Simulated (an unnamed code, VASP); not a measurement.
# Cross-check of Si3Ru2 (Pbcn) between VASP and the unnamed code, part 2 of 2

One calculation is typed for both programs; each brings its own data sets. How far apart do they land? Of the first pair: The structure shown is the start of the unnamed-code relaxation below; VASP solves that cell, so the two are compared at the walk's first step.

VASP 6.6.1 and the unnamed code.

So far: Starting point; the unnamed code: relaxation, r2SCAN.

## (3) VASP: single point, r2SCAN, start cell, pair 1

Level of this step: r2SCAN; plane waves and PAW (Si, Ru_pv) (VASP).

The same cell, functional, mesh and smearing now go to VASP, with its own data sets.

Lines of VASP's logs that name or quote its potential files are left out.

Input file INCAR:

```
SYSTEM = Si3Ru2
PREC = Accurate
ENCUT = 440
EDIFF = 1E-06
NELM = 120
ISMEAR = -1
SIGMA = 0.01
LREAL = Auto
ALGO = Normal
METAGGA = R2SCAN
LASPH = .TRUE.
NBANDS = 188
LORBIT = 11
LWAVE = .FALSE.
LCHARG = .FALSE.
ISIF = 2
GGA_COMPAT = .FALSE.
EFERMI = MIDGAP
LMIXTAU = .TRUE.
KPAR = 4
```

Input file POSCAR:

```
Si3Ru2
1.0
   11.0909620000      0.0000000000      0.0000000000
    0.0000000000      8.9512560000      0.0000000000
    0.0000000000      0.0000000000      5.5426960000
Si Ru
24 16
Direct
    0.3679456750      0.1037899598      0.6036564156
    0.1320543249      0.3962099286      0.1036564156
    0.6320543249      0.1037899598      0.8963435844
    0.8679456750      0.3962099286      0.3963435844
    0.6320543249      0.8962099286      0.3963435844
    0.8679456750      0.6037899598      0.8963435844
    0.3679456750      0.8962099286      0.1036564156
    0.1320543249      0.6037899598      0.6036564156
    0.1796974194      0.0628284176      0.9132322520
    0.3203025806      0.4371714707      0.4132322520
    0.8203025806      0.0628284176      0.5867677480
    0.6796974194      0.4371714707      0.0867677480
    0.8203025806      0.9371714707      0.0867677480
    0.6796974194      0.5628284176      0.5867677480
    0.1796974194      0.9371714707      0.4132322520
    0.3203025806      0.5628284176      0.9132322520
    0.4258791979      0.7055861490      0.5581824711
    0.0741208021      0.7944137393      0.0581824711
    0.5741208021      0.7055861490      0.9418175289
    0.9258791979      0.7944137393      0.4418175289
    0.5741208021      0.2944137393      0.4418175289
    0.9258791979      0.2055861490      0.9418175289
    0.4258791979      0.2944137393      0.0581824711
    0.0741208021      0.2055861490      0.5581824711
    0.5000000000      0.9238151328      0.7500000000
    1.0000000000      0.5761847555      0.2500000000
    0.5000000000      0.0761847555      0.2500000000
    1.0000000000      0.4238151328      0.7500000000
    0.5000000000      0.4601143684      0.7500000000
    1.0000000000      0.0398855200      0.2500000000
    0.5000000000      0.5398855200      0.2500000000
    1.0000000000      0.9601143684      0.7500000000
    0.2544196346      0.3122296189      0.7630525380
    0.2455803653      0.1877702694      0.2630525380
    0.7455803653      0.3122296189      0.7369474620
    0.7544196346      0.1877702694      0.2369474620
    0.7455803653      0.6877702694      0.2369474620
    0.7544196346      0.8122296189      0.7369474620
    0.2544196346      0.6877702694      0.2630525380
    0.2455803653      0.8122296189      0.7630525380
```

Input file KPOINTS:

```
Automatic mesh
0
Gamma
3 3 5
0 0 0
```

PAW data sets: Si and Ru_pv (PBE family, release 64).

Run with:

```
$ mpirun -np 4 vasp_std
```

Numbers of over 12 decimals in the logs are rounded to 6 here.

Output:

```text
[banner, memory and clock lines left out]
running    4 mpi-ranks, on    1 nodes
[...]
|                                                                             |
|               ----> ADVICE to this user running VASP <----                  |
|                                                                             |
|     You enforced a specific xc type in the INCAR file but a different       |
|     [... a line on the potential file left out ...]
|     I HOPE YOU KNOW WHAT YOU ARE DOING!                                     |
|                                                                             |

 LDA part: xc-table for (None), standard interpolation
 POSCAR, INCAR and KPOINTS ok, starting setup
[...]
entering main loop
       N       E                     dE             d eps       ncg     rms          rms(c)
DAV:   1     0.261447389453E+04    0.26145E+04   -0.16416E+05  5232   0.153E+03
DAV:   2    -0.516299378551E+03   -0.31308E+04   -0.29968E+04  4912   0.448E+02
DAV:   3    -0.730146935277E+03   -0.21385E+03   -0.20864E+03  5568   0.101E+02
DAV:   4    -0.735924195394E+03   -0.57773E+01   -0.57484E+01  5200   0.158E+01
[...]
DAV:  17    -0.642173185529E+03   -0.47188E-04   -0.57386E-05  4856   0.223E-02    0.670E-03
DAV:  18    -0.642173186482E+03   -0.95246E-06   -0.11374E-05  4440   0.112E-02    0.395E-03
DAV:  19    -0.642173187185E+03   -0.70303E-06   -0.37347E-06  4168   0.695E-03
   1 F= -.64217319E+03 E0= -.64217319E+03  d E =-.646464E-16
```

OUTCAR, selected parts (step 3):

```text
  Total       -0.4889547     -0.4974240     -0.5466128      0.0000000      0.0000000      0.0000000
  in kB       -1.4236557     -1.4483152     -1.5915349      0.0000000      0.0000000      0.0000000
  external PRESSURE =      -1.4878353 kB  Pullay stress =       0.0000000 kB

 POSITION                                       TOTAL-FORCE (eV/Angst)
 -----------------------------------------------------------------------------------
      4.08087      0.92905      3.34588        -0.007254     -0.005721      0.001126
      1.46461      3.54658      0.57454         0.007254      0.005721      0.001126
      7.01009      0.92905      4.96816         0.007254     -0.005721     -0.001126
      9.62635      3.54658      2.19681        -0.007254      0.005721     -0.001126
      7.01009      8.02220      2.19681         0.007254      0.005721     -0.001126
      9.62635      5.40468      4.96816        -0.007254     -0.005721     -0.001126
      4.08087      8.02220      0.57454        -0.007254      0.005721      0.001126
      1.46461      5.40468      3.34588         0.007254     -0.005721      0.001126
      1.99302      0.56239      5.06177        -0.008477      0.003472     -0.003792
      3.55246      3.91323      2.29042         0.008477     -0.003472     -0.003792
      9.09794      0.56239      3.25228         0.008477      0.003472      0.003792
      7.53850      3.91323      0.48093        -0.008477     -0.003472      0.003792
      9.09794      8.38886      0.48093         0.008477     -0.003472      0.003792
      7.53850      5.03802      3.25228        -0.008477      0.003472      0.003792
[...]
-----------------------------------------------------------------------------------
    total drift:                               -0.001792      0.004296     -0.000000

  FREE ENERGIE OF THE ION-ELECTRON SYSTEM (eV)
  ---------------------------------------------------
  free  energy   TOTEN  =      -642.1731871846 eV

  energy  without entropy=     -642.1731871846  energy(sigma->0) =     -642.17318718

[... 2 further parts left out ...]
[key lines of the parts left out:]
E-fermi :  11.3096
```

The run ends at a pressure of -0.15 GPa, with forces up to 0.040 eV/Å.

## (4) Comparison

Known differences besides the potentials themselves: VASP keeps PBE cores, the unnamed code makes them for the functional; the data sets hold 352 valence electrons in the unnamed code (on its PAW soft_1 files) and 320 in VASP; the cutoff is 500 eV in the unnamed code and 440 eV in VASP (PREC = Accurate, projectors in real space). Total energies have different zeros and are not compared.

The largest component of a force difference here is 30 meV/Å.

## (5) the unnamed code: relaxation, r2SCAN

This run makes the geometry at which the two programs are then compared. The cell compared in this pair holds 549.52 Å³, against 550.27 Å³ for the pair before.

The structure compared here is the end of the unnamed-code relaxation.

This is the run of step 2 again, met here at its other cell.

## (6) VASP: single point, r2SCAN, relaxed cell, pair 2

The same cell, functional, mesh and smearing now go to VASP, with its own data sets.

Edit INCAR of step 3 so:

```diff
@@ -2,3 +2,3 @@
 PREC = Accurate
-ENCUT = 440
+ENCUT = 550
 EDIFF = 1E-06
```

Input file POSCAR:

```
Si3Ru2
1.0
   11.0845989875      0.0000000000      0.0000000000
    0.0000000000      8.9509227923      0.0000000000
    0.0000000000      0.0000000000      5.5385431546
Si Ru
24 16
Direct
    0.3678100952      0.1036598558      0.6036270638
    0.1321899048      0.3963401442      0.1036270638
    0.6321899048      0.1036598558      0.8963729362
    0.8678100952      0.3963401442      0.3963729362
    0.6321899048      0.8963401442      0.3963729362
    0.8678100952      0.6036598558      0.8963729362
    0.3678100952      0.8963401442      0.1036270638
    0.1321899048      0.6036598558      0.6036270638
    0.1795973162      0.0628944052      0.9130861966
    0.3204026838      0.4371055948      0.4130861966
    0.8204026838      0.0628944052      0.5869138034
    0.6795973162      0.4371055948      0.0869138034
    0.8204026838      0.9371055948      0.0869138034
    0.6795973162      0.5628944052      0.5869138034
    0.1795973162      0.9371055948      0.4130861966
    0.3204026838      0.5628944052      0.9130861966
    0.4260080469      0.7058205800      0.5577830836
    0.0739919531      0.7941794200      0.0577830836
    0.5739919531      0.7058205800      0.9422169164
    0.9260080469      0.7941794200      0.4422169164
    0.5739919531      0.2941794200      0.4422169164
    0.9260080469      0.2058205800      0.9422169164
    0.4260080469      0.2941794200      0.0577830836
    0.0739919531      0.2058205800      0.5577830836
    0.5000000000      0.9239101011      0.7500000000
    0.0000000000      0.5760898989      0.2500000000
    0.5000000000      0.0760898989      0.2500000000
    0.0000000000      0.4239101011      0.7500000000
    0.5000000000      0.4601832826      0.7500000000
    0.0000000000      0.0398167174      0.2500000000
    0.5000000000      0.5398167174      0.2500000000
    0.0000000000      0.9601832826      0.7500000000
    0.2544064917      0.3122639251      0.7629119687
    0.2455935083      0.1877360749      0.2629119687
    0.7455935083      0.3122639251      0.7370880313
    0.7544064917      0.1877360749      0.2370880313
    0.7455935083      0.6877360749      0.2370880313
    0.7544064917      0.8122639251      0.7370880313
    0.2544064917      0.6877360749      0.2629119687
    0.2455935083      0.8122639251      0.7629119687
```

KPOINTS is that of step 3.

Run with:

```
$ mpirun -np 4 vasp_std
```

Output:

```text
[banner, memory and clock lines left out]
running    4 mpi-ranks, on    1 nodes
[...]
[... a notice as in an earlier step ...]

 LDA part: xc-table for (None), standard interpolation
 POSCAR, INCAR and KPOINTS ok, starting setup
[...]
entering main loop
       N       E                     dE             d eps       ncg     rms          rms(c)
DAV:   1     0.300090402983E+04    0.30009E+04   -0.18499E+05  4912   0.182E+03
DAV:   2    -0.500491222816E+03   -0.35014E+04   -0.33667E+04  4800   0.498E+02
DAV:   3    -0.729337791244E+03   -0.22885E+03   -0.22230E+03  5616   0.109E+02
DAV:   4    -0.735933899778E+03   -0.65961E+01   -0.65602E+01  5264   0.171E+01
[...]
DAV:  17    -0.642167338547E+03   -0.41560E-04   -0.54894E-05  4824   0.230E-02    0.662E-03
DAV:  18    -0.642167339463E+03   -0.91612E-06   -0.11290E-05  4632   0.120E-02    0.395E-03
DAV:  19    -0.642167339479E+03   -0.15934E-07   -0.45242E-06  4208   0.820E-03
   1 F= -.64216734E+03 E0= -.64216734E+03  d E =-.635695E-16
```

OUTCAR, selected parts (step 6):

```text
  Total        0.7755277      0.4629205      0.7750672      0.0000000      0.0000000      0.0000000
  in kB        2.2611250      1.3496889      2.2597823      0.0000000      0.0000000      0.0000000
  external PRESSURE =       1.9568654 kB  Pullay stress =       0.0000000 kB

 POSITION                                       TOTAL-FORCE (eV/Angst)
 -----------------------------------------------------------------------------------
      4.07703      0.92785      3.34321        -0.009324     -0.008053      0.004276
      1.46527      3.54761      0.57394         0.009324      0.008053      0.004276
      7.00757      0.92785      4.96460         0.009324     -0.008053     -0.004276
      9.61933      3.54761      2.19533        -0.009324      0.008053     -0.004276
      7.00757      8.02307      2.19533         0.009324      0.008053     -0.004276
      9.61933      5.40331      4.96460        -0.009324     -0.008053     -0.004276
      4.07703      8.02307      0.57394        -0.009324      0.008053      0.004276
      1.46527      5.40331      3.34321         0.009324     -0.008053      0.004276
      1.99076      0.56296      5.05717        -0.000399      0.003476     -0.004889
      3.55154      3.91250      2.28790         0.000399     -0.003476     -0.004889
      9.09383      0.56296      3.25065         0.000399      0.003476      0.004889
      7.53306      3.91250      0.48138        -0.000399     -0.003476      0.004889
      9.09383      8.38796      0.48138         0.000399     -0.003476      0.004889
      7.53306      5.03842      3.25065        -0.000399      0.003476      0.004889
[...]
-----------------------------------------------------------------------------------
    total drift:                                0.000000      0.000000     -0.000000

  FREE ENERGIE OF THE ION-ELECTRON SYSTEM (eV)
  ---------------------------------------------------
  free  energy   TOTEN  =      -642.1673394793 eV

  energy  without entropy=     -642.1673394793  energy(sigma->0) =     -642.16733948

[... 2 further parts left out ...]
[key lines of the parts left out:]
E-fermi :  11.3317
```

The run ends at a pressure of 0.20 GPa, with forces up to 0.014 eV/Å.

## (7) Differences

What differs besides the data sets and the points named for the pairs above, as far as they apply: the data sets hold 352 valence electrons in the unnamed code (on its PAW soft_1 files) and 320 in VASP; the cutoff is 500 eV in the unnamed code and 550 eV in VASP (PREC = Accurate, projectors in real space); the unnamed code's pressure holds a Pulay correction, VASP's none. Total energies have different zeros and are not compared.

Compared:

| quantity | unnamed code | VASP | difference |
| --- | --- | --- | --- |
| pressure (GPa) | 0.04 | 0.20 | -0.16 |
| gap on the k mesh (eV) | 0.666 | 0.677 | -0.011 |

The largest component of a force difference here is 8 meV/Å. A gap on the mesh is an upper bound, since the band edges may lie between its points.

## (8) Outcome

```json
{"r.m.s. force difference (single point, r2SCAN, start cell, pair 1)": "7.5 meV/Å", "difference in gap on the k mesh (single point, r2SCAN, relaxed cell, pair 2)": "-0.011 eV"}
```

In words: The r.m.s. force difference is 7.5 meV/Å (single point, r2SCAN, start cell, pair 1), within the 12 meV/Å picked in this series as the mark of a large difference. The data sets hold unlike numbers of valence electrons (352 in the unnamed code and 320 in VASP), so part of the differences may come from the potentials. Such differences can come from data sets, numerical settings and the points named under the comparisons, not from the functional's error against experiment.

[Lines on the potential files, build, host, timing and source positions are cut from VASP's logs without a mark.]

[Logs are printed without paths, hosts, clocks, repeated set-up lines and the standing remarks that a program may print on its own settings, such as how far it seeks lower states.]

[Hosts, paths, dates, database ids (printed as entryN), source tags and the programs' standing remarks are cut or masked in the printed files.]

[VASP runs that did not converge can be left out without a line of their own.]
